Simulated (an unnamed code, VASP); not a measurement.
# Al2O3 (amorphous Al2O3): VASP beside the unnamed code

Aim: how closely do two programs agree when they are given the same cell, functional and k mesh? The cell is taken from a series of runs on this material, whose earlier steps may have relaxed, scaled, displaced or heated it; both programs get it as it stands.

Main program and level: unnamed code; plane waves, with VASP 6.6.1 beside it; r2SCAN.

**1. Starting point**

The cell holds 155 atoms: 62 Al and 93 O. Its edges and angles: a = 12.259 Å, b = 12.259 Å, c = 12.259 Å, α = 90.0°, β = 90.0°, γ = 90.0°. As first built, before any earlier steps moved the atoms or strained the cell (in the runner's words): 155 atoms (62 Al, 93 O) placed at random at 2.85 g/cm^3, melted at 5000 K for 10 ps at fixed volume with the Morse and Coulomb pair potential with partial charges (Pedone, Malavasi, Menziani, Cormack and Segre, J. Phys. Chem. B 110, 11780 (2006)). Quenched from 5000 K to 300 K at 20 K/ps and fixed volume, held 5 ps, then minimised at fixed cell.

**2. VASP: single point, r2SCAN**

With cell and atoms fixed, the geometry can't cause a difference; cores, projectors, grids and the points listed under the comparison can.

Lines of VASP's logs that name or quote its potential files are left out.

INCAR reads:

```
SYSTEM = Al2O3
PREC = Accurate
ENCUT = 580
EDIFF = 1E-06
NELM = 120
ISMEAR = -1
SIGMA = 0.025
LREAL = Auto
ALGO = Normal
METAGGA = R2SCAN
LASPH = .TRUE.
NBANDS = 480
LORBIT = 11
LWAVE = .FALSE.
LCHARG = .FALSE.
ISIF = 2
GGA_COMPAT = .FALSE.
EFERMI = MIDGAP
LMIXTAU = .TRUE.
```

POSCAR reads:

```
Al2O3
1.0
   12.2588000000      0.0000000000      0.0000000000
    0.0000000000     12.2588000000      0.0000000000
    0.0000000000      0.0000000000     12.2588000000
Al O
62 93
Direct
    0.9277800000      0.0136800000      0.3764300000
    0.3786600000      0.7829300000      0.8894000000
    0.0627800000      0.5402800000      0.2306800000
    0.8678600000      0.3527600000      0.6674300000
    0.2390500000      0.6207800000      0.0102600000
    0.0714900000      0.3457200000      0.3929800000
    0.9484400000      0.2205800000      0.2006200000
    0.8910200000      0.8470400000      0.5639800000
    0.7156400000      0.5873200000      0.9817600000
    0.8505800000      0.5871800000      0.7840200000
    0.5169300000      0.0664500000      0.7091900000
    0.9769100000      0.5689900000      0.0030400000
    0.8157400000      0.5864500000      0.2224100000
    0.0804900000      0.2510300000      0.6491400000
    0.3770100000      0.5595600000      0.3697000000
    0.1425600000      0.0939100000      0.2204300000
    0.0634800000      0.4548300000      0.8062200000
    0.3186200000      0.2140700000      0.6520900000
    0.9014400000      0.0920600000      0.9362400000
    0.2903900000      0.9969300000      0.5626800000
    0.6338300000      0.4235100000      0.1790000000
    0.8507200000      0.5062300000      0.4733700000
    0.8003800000      0.0200500000      0.1784600000
    0.5283200000      0.3280800000      0.6531600000
    0.4328000000      0.7641300000      0.1281400000
    0.6919300000      0.2004400000      0.2397200000
    0.1235600000      0.8491500000      0.6892700000
    0.5394500000      0.9804800000      0.1822400000
    0.2544600000      0.3661900000      0.2173800000
    0.2531800000      0.6135600000      0.7640100000
[... 119 atom lines left out ...]
    0.2099000000      0.0473100000      0.1024500000
    0.4308100000      0.8042600000      0.7645600000
    0.4216300000      0.3567800000      0.8961600000
    0.8765100000      0.0429100000      0.0649200000
    0.8259200000      0.9606600000      0.6298800000
    0.6599900000      0.0809300000      0.7551700000
```

KPOINTS reads:

```
Automatic mesh
0
Gamma
1 1 1
0 0 0
```

PAW data sets: Al and O (PBE family, release 64).

Command:

```
$ export OMP_NUM_THREADS=3
$ mpirun -np 1 vasp_gam
```

Numbers of over 12 decimals in the logs are rounded to 6 here.

Output:

```text
[banner, memory and clock lines left out]
running    1 mpi-ranks, on    1 nodes
[...]
Offloading initialized ...    1 GPUs detected
[...]
|                                                                             |
|               ----> ADVICE to this user running VASP <----                  |
|                                                                             |
|     You enforced a specific xc type in the INCAR file but a different       |
|     [... a line on the potential file left out ...]
|     I HOPE YOU KNOW WHAT YOU ARE DOING!                                     |
|                                                                             |

 LDA part: xc-table for (None), standard interpolation
 POSCAR, INCAR and KPOINTS ok, starting setup
[...]
entering main loop
       N       E                     dE             d eps       ncg     rms          rms(c)
DAV:   1     0.645345990768E+04    0.64535E+04   -0.46953E+05   968   0.169E+03
DAV:   2    -0.121244151647E+04   -0.76659E+04   -0.74159E+04  1192   0.385E+02
DAV:   3    -0.183806969250E+04   -0.62563E+03   -0.62134E+03  1128   0.115E+02
DAV:   4    -0.185021916083E+04   -0.12149E+02   -0.12099E+02  1136   0.175E+01
[...]
DAV:  20    -0.146129578467E+04   -0.15347E-05   -0.40156E-06   968   0.502E-03    0.380E-03
DAV:  21    -0.146129578597E+04   -0.13003E-05   -0.22924E-06   784   0.362E-03    0.170E-03
DAV:  22    -0.146129578612E+04   -0.14582E-06   -0.43961E-07   760   0.124E-03
   1 F= -.14612958E+04 E0= -.14612958E+04  d E =0.000000E+00
```

OUTCAR, selected parts (step 2):

```text
  FREE ENERGIE OF THE ION-ELECTRON SYSTEM (eV)
  ---------------------------------------------------
  free  energy   TOTEN  =     -1461.2957861175 eV

  energy  without entropy=    -1461.2957861175  energy(sigma->0) =    -1461.29578612
```

The run ends at a pressure of -1.75 GPa, with forces up to 1.5 eV/Å.

**3. The unnamed code: single point, r2SCAN**

The unnamed code runs on its PAW soft_1 files.

The same cell, functional, mesh and smearing now go to the unnamed code, which takes its cutoff from its data sets.

input.yaml reads:

```yaml
crystal:
  lattice:
    - [12.2588, 0.0, 0.0]
    - [0.0, 12.2588, 0.0]
    - [0.0, 0.0, 12.2588]
  atoms:
    - { symbol: Al, position: [0.92778, 0.01368, 0.37643] }
    - { symbol: Al, position: [0.37866, 0.78293, 0.8894] }
    - { symbol: Al, position: [0.06278, 0.54028, 0.23068] }
    - { symbol: Al, position: [0.86786, 0.35276, 0.66743] }
    - { symbol: Al, position: [0.23905, 0.62078, 0.01026] }
    - { symbol: Al, position: [0.07149, 0.34572, 0.39298] }
    - { symbol: Al, position: [0.94844, 0.22058, 0.20062] }
    - { symbol: Al, position: [0.89102, 0.84704, 0.56398] }
    - { symbol: Al, position: [0.71564, 0.58732, 0.98176] }
    - { symbol: Al, position: [0.85058, 0.58718, 0.78402] }
    - { symbol: Al, position: [0.51693, 0.06645, 0.70919] }
    - { symbol: Al, position: [0.97691, 0.56899, 0.00304] }
    - { symbol: Al, position: [0.81574, 0.58645, 0.22241] }
    - { symbol: Al, position: [0.08049, 0.25103, 0.64914] }
    - { symbol: Al, position: [0.37701, 0.55956, 0.3697] }
    - { symbol: Al, position: [0.14256, 0.09391, 0.22043] }
    - { symbol: Al, position: [0.06348, 0.45483, 0.80622] }
    - { symbol: Al, position: [0.31862, 0.21407, 0.65209] }
    - { symbol: Al, position: [0.90144, 0.09206, 0.93624] }
    - { symbol: Al, position: [0.29039, 0.99693, 0.56268] }
    - { symbol: Al, position: [0.63383, 0.42351, 0.179] }
    - { symbol: Al, position: [0.85072, 0.50623, 0.47337] }
    - { symbol: Al, position: [0.80038, 0.02005, 0.17846] }
    - { symbol: Al, position: [0.52832, 0.32808, 0.65316] }
    - { symbol: Al, position: [0.4328, 0.76413, 0.12814] }
    - { symbol: Al, position: [0.69193, 0.20044, 0.23972] }
    - { symbol: Al, position: [0.12356, 0.84915, 0.68927] }
    - { symbol: Al, position: [0.53945, 0.98048, 0.18224] }
    - { symbol: Al, position: [0.25446, 0.36619, 0.21738] }
    - { symbol: Al, position: [0.25318, 0.61356, 0.76401] }
[... 119 atom lines left out ...]
    - { symbol: O, position: [0.2099, 0.04731, 0.10245] }
    - { symbol: O, position: [0.43081, 0.80426, 0.76456] }
    - { symbol: O, position: [0.42163, 0.35678, 0.89616] }
    - { symbol: O, position: [0.87651, 0.04291, 0.06492] }
    - { symbol: O, position: [0.82592, 0.96066, 0.62988] }
    - { symbol: O, position: [0.65999, 0.08093, 0.75517] }
kpoints:
  mp_grid: { grid: [1, 1, 1] }
hamiltonian:
  xc: r2scan
  pseudopotentials: { kind: paw, paw: { folder: soft_1 } }
scf:
  occupations: { method: fermi_dirac, width: 0.025 }
output:
  forces: true
```

Command:

```
$ dft run input.yaml --threads 4 --pin off --max-ram 8192MiB --backend cpu --events-out ev --progress --plain --runs-dir out
```

Output:

```text
Engine: dft, aarch64-unknown-linux-gnu
Pseudopotentials: kind: paw
Pseudopotential: Al, paw, valence charge 3, recommended cutoff 500 eV (meta_gga), soft_1/Al.paw
Pseudopotential: O, paw, valence charge 6, recommended cutoff 500 eV (meta_gga), soft_1/O.paw
Functional definition: r2SCAN
  parameter k0 = 0.174
  parameter k1 = 0.065
  parameter a1 = 4.9479
  exchange = r2scan_x(k0 = k0, k1 = k1, a1 = a1)
  correlation = r2scan_c
Crystal: 155 atoms, lattice volume = 1842.230 Å³
Basis set: ecut = 500 eV, 46753 PW (Γ), exchange–correlation on 360×360×360 points (64 copies of the dense FFT grid, shifted against one another)
Bands: 527, of which v1, the nominal top of the filled ones, is band 372 counted from 1 (371 counted from 0)
Symmetry: 1 space group operations
Space group: P1 (ITA 1), of the structure as read, at distance tolerance 1.2e-4 Å
k-points: 1
Non-local potential: Al, projectors of the file, l = 0: 2, l = 1: 2, l = 2: 1
Non-local potential: O, projectors of the file, l = 0: 2, l = 1: 2, l = 2: 1
PAW form: soft (Blöchl's): semilocal exchange-correlation on the pseudo side does not see the compensation charge
PAW frozen core: Al, regenerated for the run's functional (the file was generated under x = pbe(κ = 0.804, μ = 0.219515), c = pbe(β = 0.066725))
PAW frozen core: O, regenerated for the run's functional (the file was generated under x = pbe(κ = 0.804, μ = 0.219515), c = pbe(β = 0.066725))
PAW one-centre angular grid: Al, 302 points (default); XC on 160 Gauss nodes
PAW one-centre angular grid: O, 302 points (default); XC on 160 Gauss nodes
Initial density: superposition of atomic densities (chi_scale 0.1, normalization cell, long waves kept (reshape's long-wave potential 0.06 eV rms))
Initial wavefunctions: pseudopotential atomic-orbital guess
Functional: x = r2scan, c = r2scan; τ floored in thin density (d = 2e-4 eV/Å³)
SCF iter   1: F=—  HF=-86689.552270 eV  |F-HF|=—  |Δ(HF+E_count)|=         —  Δρ=1.26e-1  dr2=3.10e2  dr2_τ=3.03e1  ethr=3.10e-3  ⟨swp⟩=6.0  Hψ=2270  notcnv=0  defer=40
preconditioner: auto → Resta (q_TF=auto, 2.346 Å⁻¹)  ε∞=2.7  [insulator: Δε(μ)=6.015 eV  Ē_g=17.945 eV  σ=0.025 eV  W_gap=1.00  n_scr=388 (ndim 8)  ℏωp=23.6 eV  f_vac=0.038  D(μ)=0.00/eV (n_scr^D=0)  ε∞_Penn≈2.7]
SCF iter   2: F=—  HF=-86617.943205 eV  |F-HF|=—  |Δ(HF+E_count)|=    7.16e1  Δρ=4.51e-2  dr2=2.14e1  dr2_τ=6.69e0  ethr=3.10e-3  ⟨swp⟩=4.0  Hψ=1285  notcnv=0  defer=148
SCF iter   3: F=—  HF=-86624.136497 eV  |F-HF|=—  |Δ(HF+E_count)|=    6.19e0  Δρ=2.24e-2  dr2=6.55e0  dr2_τ=4.25e-1  ethr=2.87e-3  ⟨swp⟩=2.0  Hψ=503  notcnv=0  defer=52
automatic band count: iteration 3 solves 431 bands in place of 527: the levels show a gap, and the empty bands left out lie too high to hold charge; the band table lists the bands solved (type scf.n_extra_bands for more)
SCF iter   4: F=—  HF=-86624.356428 eV  |F-HF|=—  |Δ(HF+E_count)|=   2.20e-1  Δρ=3.68e-3  dr2=1.93e-1  dr2_τ=2.64e-2  ethr=8.81e-4  ⟨swp⟩=3.0  Hψ=676  notcnv=0  defer=52
SCF iter   5: F=—  HF=-86624.353689 eV  |F-HF|=—  |Δ(HF+E_count)|=   2.74e-3  Δρ=1.45e-3  dr2=3.44e-2  dr2_τ=3.47e-3  ethr=2.59e-5  ⟨swp⟩=2.0  Hψ=805  notcnv=0  defer=52
SCF iter   6: F=—  HF=-86624.365271 eV  |F-HF|=—  |Δ(HF+E_count)|=   1.16e-2  Δρ=3.62e-4  dr2=3.78e-3  dr2_τ=2.30e-4  ethr=4.62e-6  ⟨swp⟩=3.0  Hψ=690  notcnv=0  defer=52
SCF iter   7: F=—  HF=-86624.368319 eV  |F-HF|=—  |Δ(HF+E_count)|=   3.05e-3  Δρ=2.40e-4  dr2=9.55e-4  dr2_τ=8.75e-5  ethr=5.09e-7  ⟨swp⟩=3.0  Hψ=751  notcnv=0  defer=52
SCF iter   8: F=—  HF=-86624.368715 eV  |F-HF|=—  |Δ(HF+E_count)|=   3.95e-4  Δρ=5.89e-5  dr2=8.66e-5  dr2_τ=5.91e-6  ethr=1.28e-7  ⟨swp⟩=2.0  Hψ=743  notcnv=0  defer=52
SCF iter   9: F=—  HF=-86624.369487 eV  |F-HF|=—  |Δ(HF+E_count)|=   7.73e-4  Δρ=2.12e-5  dr2=1.00e-5  dr2_τ=6.73e-7  ethr=1.16e-8  ⟨swp⟩=2.0  Hψ=731  notcnv=0  defer=52
SCF iter  10: F=—  HF=-86624.369514 eV  |F-HF|=—  |Δ(HF+E_count)|=   2.66e-5  Δρ=1.66e-5  dr2=4.31e-6  dr2_τ=4.37e-7  ethr=1.35e-9  ⟨swp⟩=3.0  Hψ=749  notcnv=0  defer=52
SCF iter  11: F=—  HF=-86624.369517 eV  |F-HF|=—  |Δ(HF+E_count)|=   3.58e-6  Δρ=3.22e-6  dr2=2.40e-7  dr2_τ=1.57e-8  ethr=5.79e-10  ⟨swp⟩=2.0  Hψ=682  notcnv=0  defer=52
SCF iter  12: F=-86624.369518 eV  HF=-86624.369518 eV  |F-HF|=2.16e-8  |Δ(HF+E_count)|=   8.79e-7  Δρ=1.69e-6  dr2=4.61e-8  dr2_τ=3.96e-9  ethr=1.34e-11  ⟨swp⟩=4.0  Hψ=1408  notcnv=0
SCF 1 converged in 12 iterations: F = -86624.369518 eV  dr2 = 4.61e-8
  greatest PAW one-centre occupation: 0.871 electrons in one spin orbital (limit 2), on the O atom at site 119 (counted from 0), in its partial waves of l = 0
SCF converged after 12 iterations
Free energy (F): -86624.369518 eV
Harris-Foulkes:  -86624.369518 eV  (|F-HF|=2.16e-8)
Internal energy: -86624.369518 eV  (E = F + TS)
E sigma→0 (E₀):  -86624.369518 eV
Fermi energy:    6.181220 eV
--- Per-component energies (eV) ---
[...]
E_nonlocal   = 5389.463965
  E_hartree    = 17952.423092
  E_xc         = -8916.147955
  E_vxc        = -11678.900244  (∫ρ·V_xc dr)
  E_paw        = -44828.910869  (= ΣΔE_a)
  E_vpaw       = -4462.685008  (= ΣTr[D̂ρ^β])
  E_aug_tail   = 0.025718  (compensation charges beyond the density's cutoff)
  E_vtau       = 727.231441  (kinetic-family band-sum trace: ∫τ·v_τ [+ j·A + Jᵃ·Aᵃ] dr)
  E_ewald      = -27965.722236
  E_core_change = -6.697227  (= ΣΔE_core)
  E_smearing   = -0.000000  (= −TS)
  E_closure    = -0.000000  (closes the sum)
  Σ components = -86624.369518   (vs F -86624.369518, Δ=0.00e0)
--- Forces (eV/Å), atoms counted from 1 ---
  atom   1  Al    -0.07828498     0.03292180     0.11345525
  atom   2  Al     0.76513540     0.27084972     0.28983043
  atom   3  Al     0.34917609     0.27862695     0.12084041
  atom   4  Al     0.23583602     0.01687947    -0.07803665
  atom   5  Al     0.17754083    -0.05171685     0.19816278
  atom   6  Al     0.43618079    -0.33861633     0.43728917
  atom   7  Al     0.40395137    -0.38850742    -0.18309531
  atom   8  Al     0.06984240     0.30020320    -0.36592792
  atom   9  Al    -0.22168802    -0.20491305     0.02975574
  atom  10  Al    -0.33683714    -0.65296211     0.03833939
  atom  11  Al    -0.20122466    -0.30237365     0.25906177
  atom  12  Al     0.42852921    -0.12752698     0.21493796
  atom  13  Al     0.04735820     0.49246860     0.16723583
  atom  14  Al    -0.31523423    -0.24906020    -0.19958188
  atom  15  Al    -0.34640298     0.28412388    -0.26405682
  atom  16  Al    -0.16972310     0.13115844     0.05071637
  atom  17  Al    -0.19480095     0.07735726     0.09243810
  atom  18  Al    -0.31858255    -0.07546048    -0.40356917
  atom  19  Al    -0.33723702    -0.00348234     0.22535454
  atom  20  Al    -0.02861371     0.41313449    -0.25846626
  atom  21  Al     0.17742206     0.18577020     0.07368053
  atom  22  Al     0.03185225     0.35065469     0.53932270
  atom  23  Al     0.01770820     0.16613459    -0.09263112
  atom  24  Al    -0.13834938     0.52050322     0.07561131
[...]
atom 148  O     -0.27699871    -0.47884948    -0.05206230
  atom 149  O     -0.61697063     0.51096985    -0.07899964
  atom 150  O     -0.74436939     0.50702879    -0.45339402
  atom 151  O     -0.44962568    -0.19849616    -0.69057488
  atom 152  O     -0.14099331     0.00662187    -0.34095937
  atom 153  O      0.41048968    -0.35103958    -0.02963485
  atom 154  O     -0.31662699    -0.08117174     0.24676012
  atom 155  O     -0.53122277    -0.25456168    -0.48310851
  max |Σ_I F_I| component: 4.55e-4 eV/Å
```

Run time: 64 s. Hardware: 4 threads of Arm Neoverse V2, shared host; peak memory 5.1 GiB.

**4. Differences**

Known differences besides the potentials themselves: VASP keeps PBE cores, the unnamed code makes them for the functional; the cutoff is 500 eV in the unnamed code and 580 eV in VASP (PREC = Accurate, projectors in real space). Total energies have different zeros and are not compared.

The two programs side by side:

```
              quantity  unnamed  VASP  difference
gap on the k mesh (eV)   3.720  3.713      +0.006
```

Forces on 10 of the 155 atoms, those with the largest forces and the largest differences (eV/Å; atoms numbered as in POSCAR):

```
atom         unnamed x, y, z            VASP x, y, z
 Al5    0.178, -0.052, 0.198    0.232, -0.050, 0.182
 Al9   -0.222, -0.205, 0.030   -0.181, -0.176, 0.080
Al13     0.047, 0.492, 0.167     0.042, 0.533, 0.122
Al49  -0.210, -0.490, -0.897  -0.207, -0.456, -0.906
 O71  -1.269, -0.051, -0.598  -1.315, -0.060, -0.615
O119    -0.444, 0.677, 0.591    -0.455, 0.705, 0.596
O127    0.960, -1.071, 0.408    0.973, -1.115, 0.420
O129    0.526, -0.584, 0.620    0.555, -0.598, 0.621
O138   -0.536, 0.209, -0.868   -0.549, 0.204, -0.889
O146    0.989, 0.081, -0.273    1.036, 0.084, -0.272
```

The forces differ by 16 meV/Å r.m.s., which is 4.5 % of the r.m.s. force of 0.356 eV/Å (both taken over all components). A gap on the mesh is an upper bound, since the band edges may lie between its points.

**5. Summary of results**

```json
{
 "r.m.s. force difference (single point, r2SCAN)": "4.5 % of the r.m.s. force"
}
```

**Reading.** The r.m.s. force difference is 4.5 % of the r.m.s. force (single point, r2SCAN), beyond the 3 % picked in this series as the mark of a large difference. What causes the difference of the single point, r2SCAN pair stays open here. How closely two codes agree says nothing of how well the functional describes the real material.

[Lines on the potential files, build, host, timing and source positions are cut from VASP's logs without a mark.]

[Logs are printed without paths, hosts, clocks, repeated set-up lines and the standing remarks that a program may print on its own settings, such as how far it seeks lower states.]

[Hosts, paths, dates, database ids (printed as entryN), source tags and the programs' standing remarks are cut or masked in the printed files.]

[VASP runs that did not converge can be left out without a line of their own.]
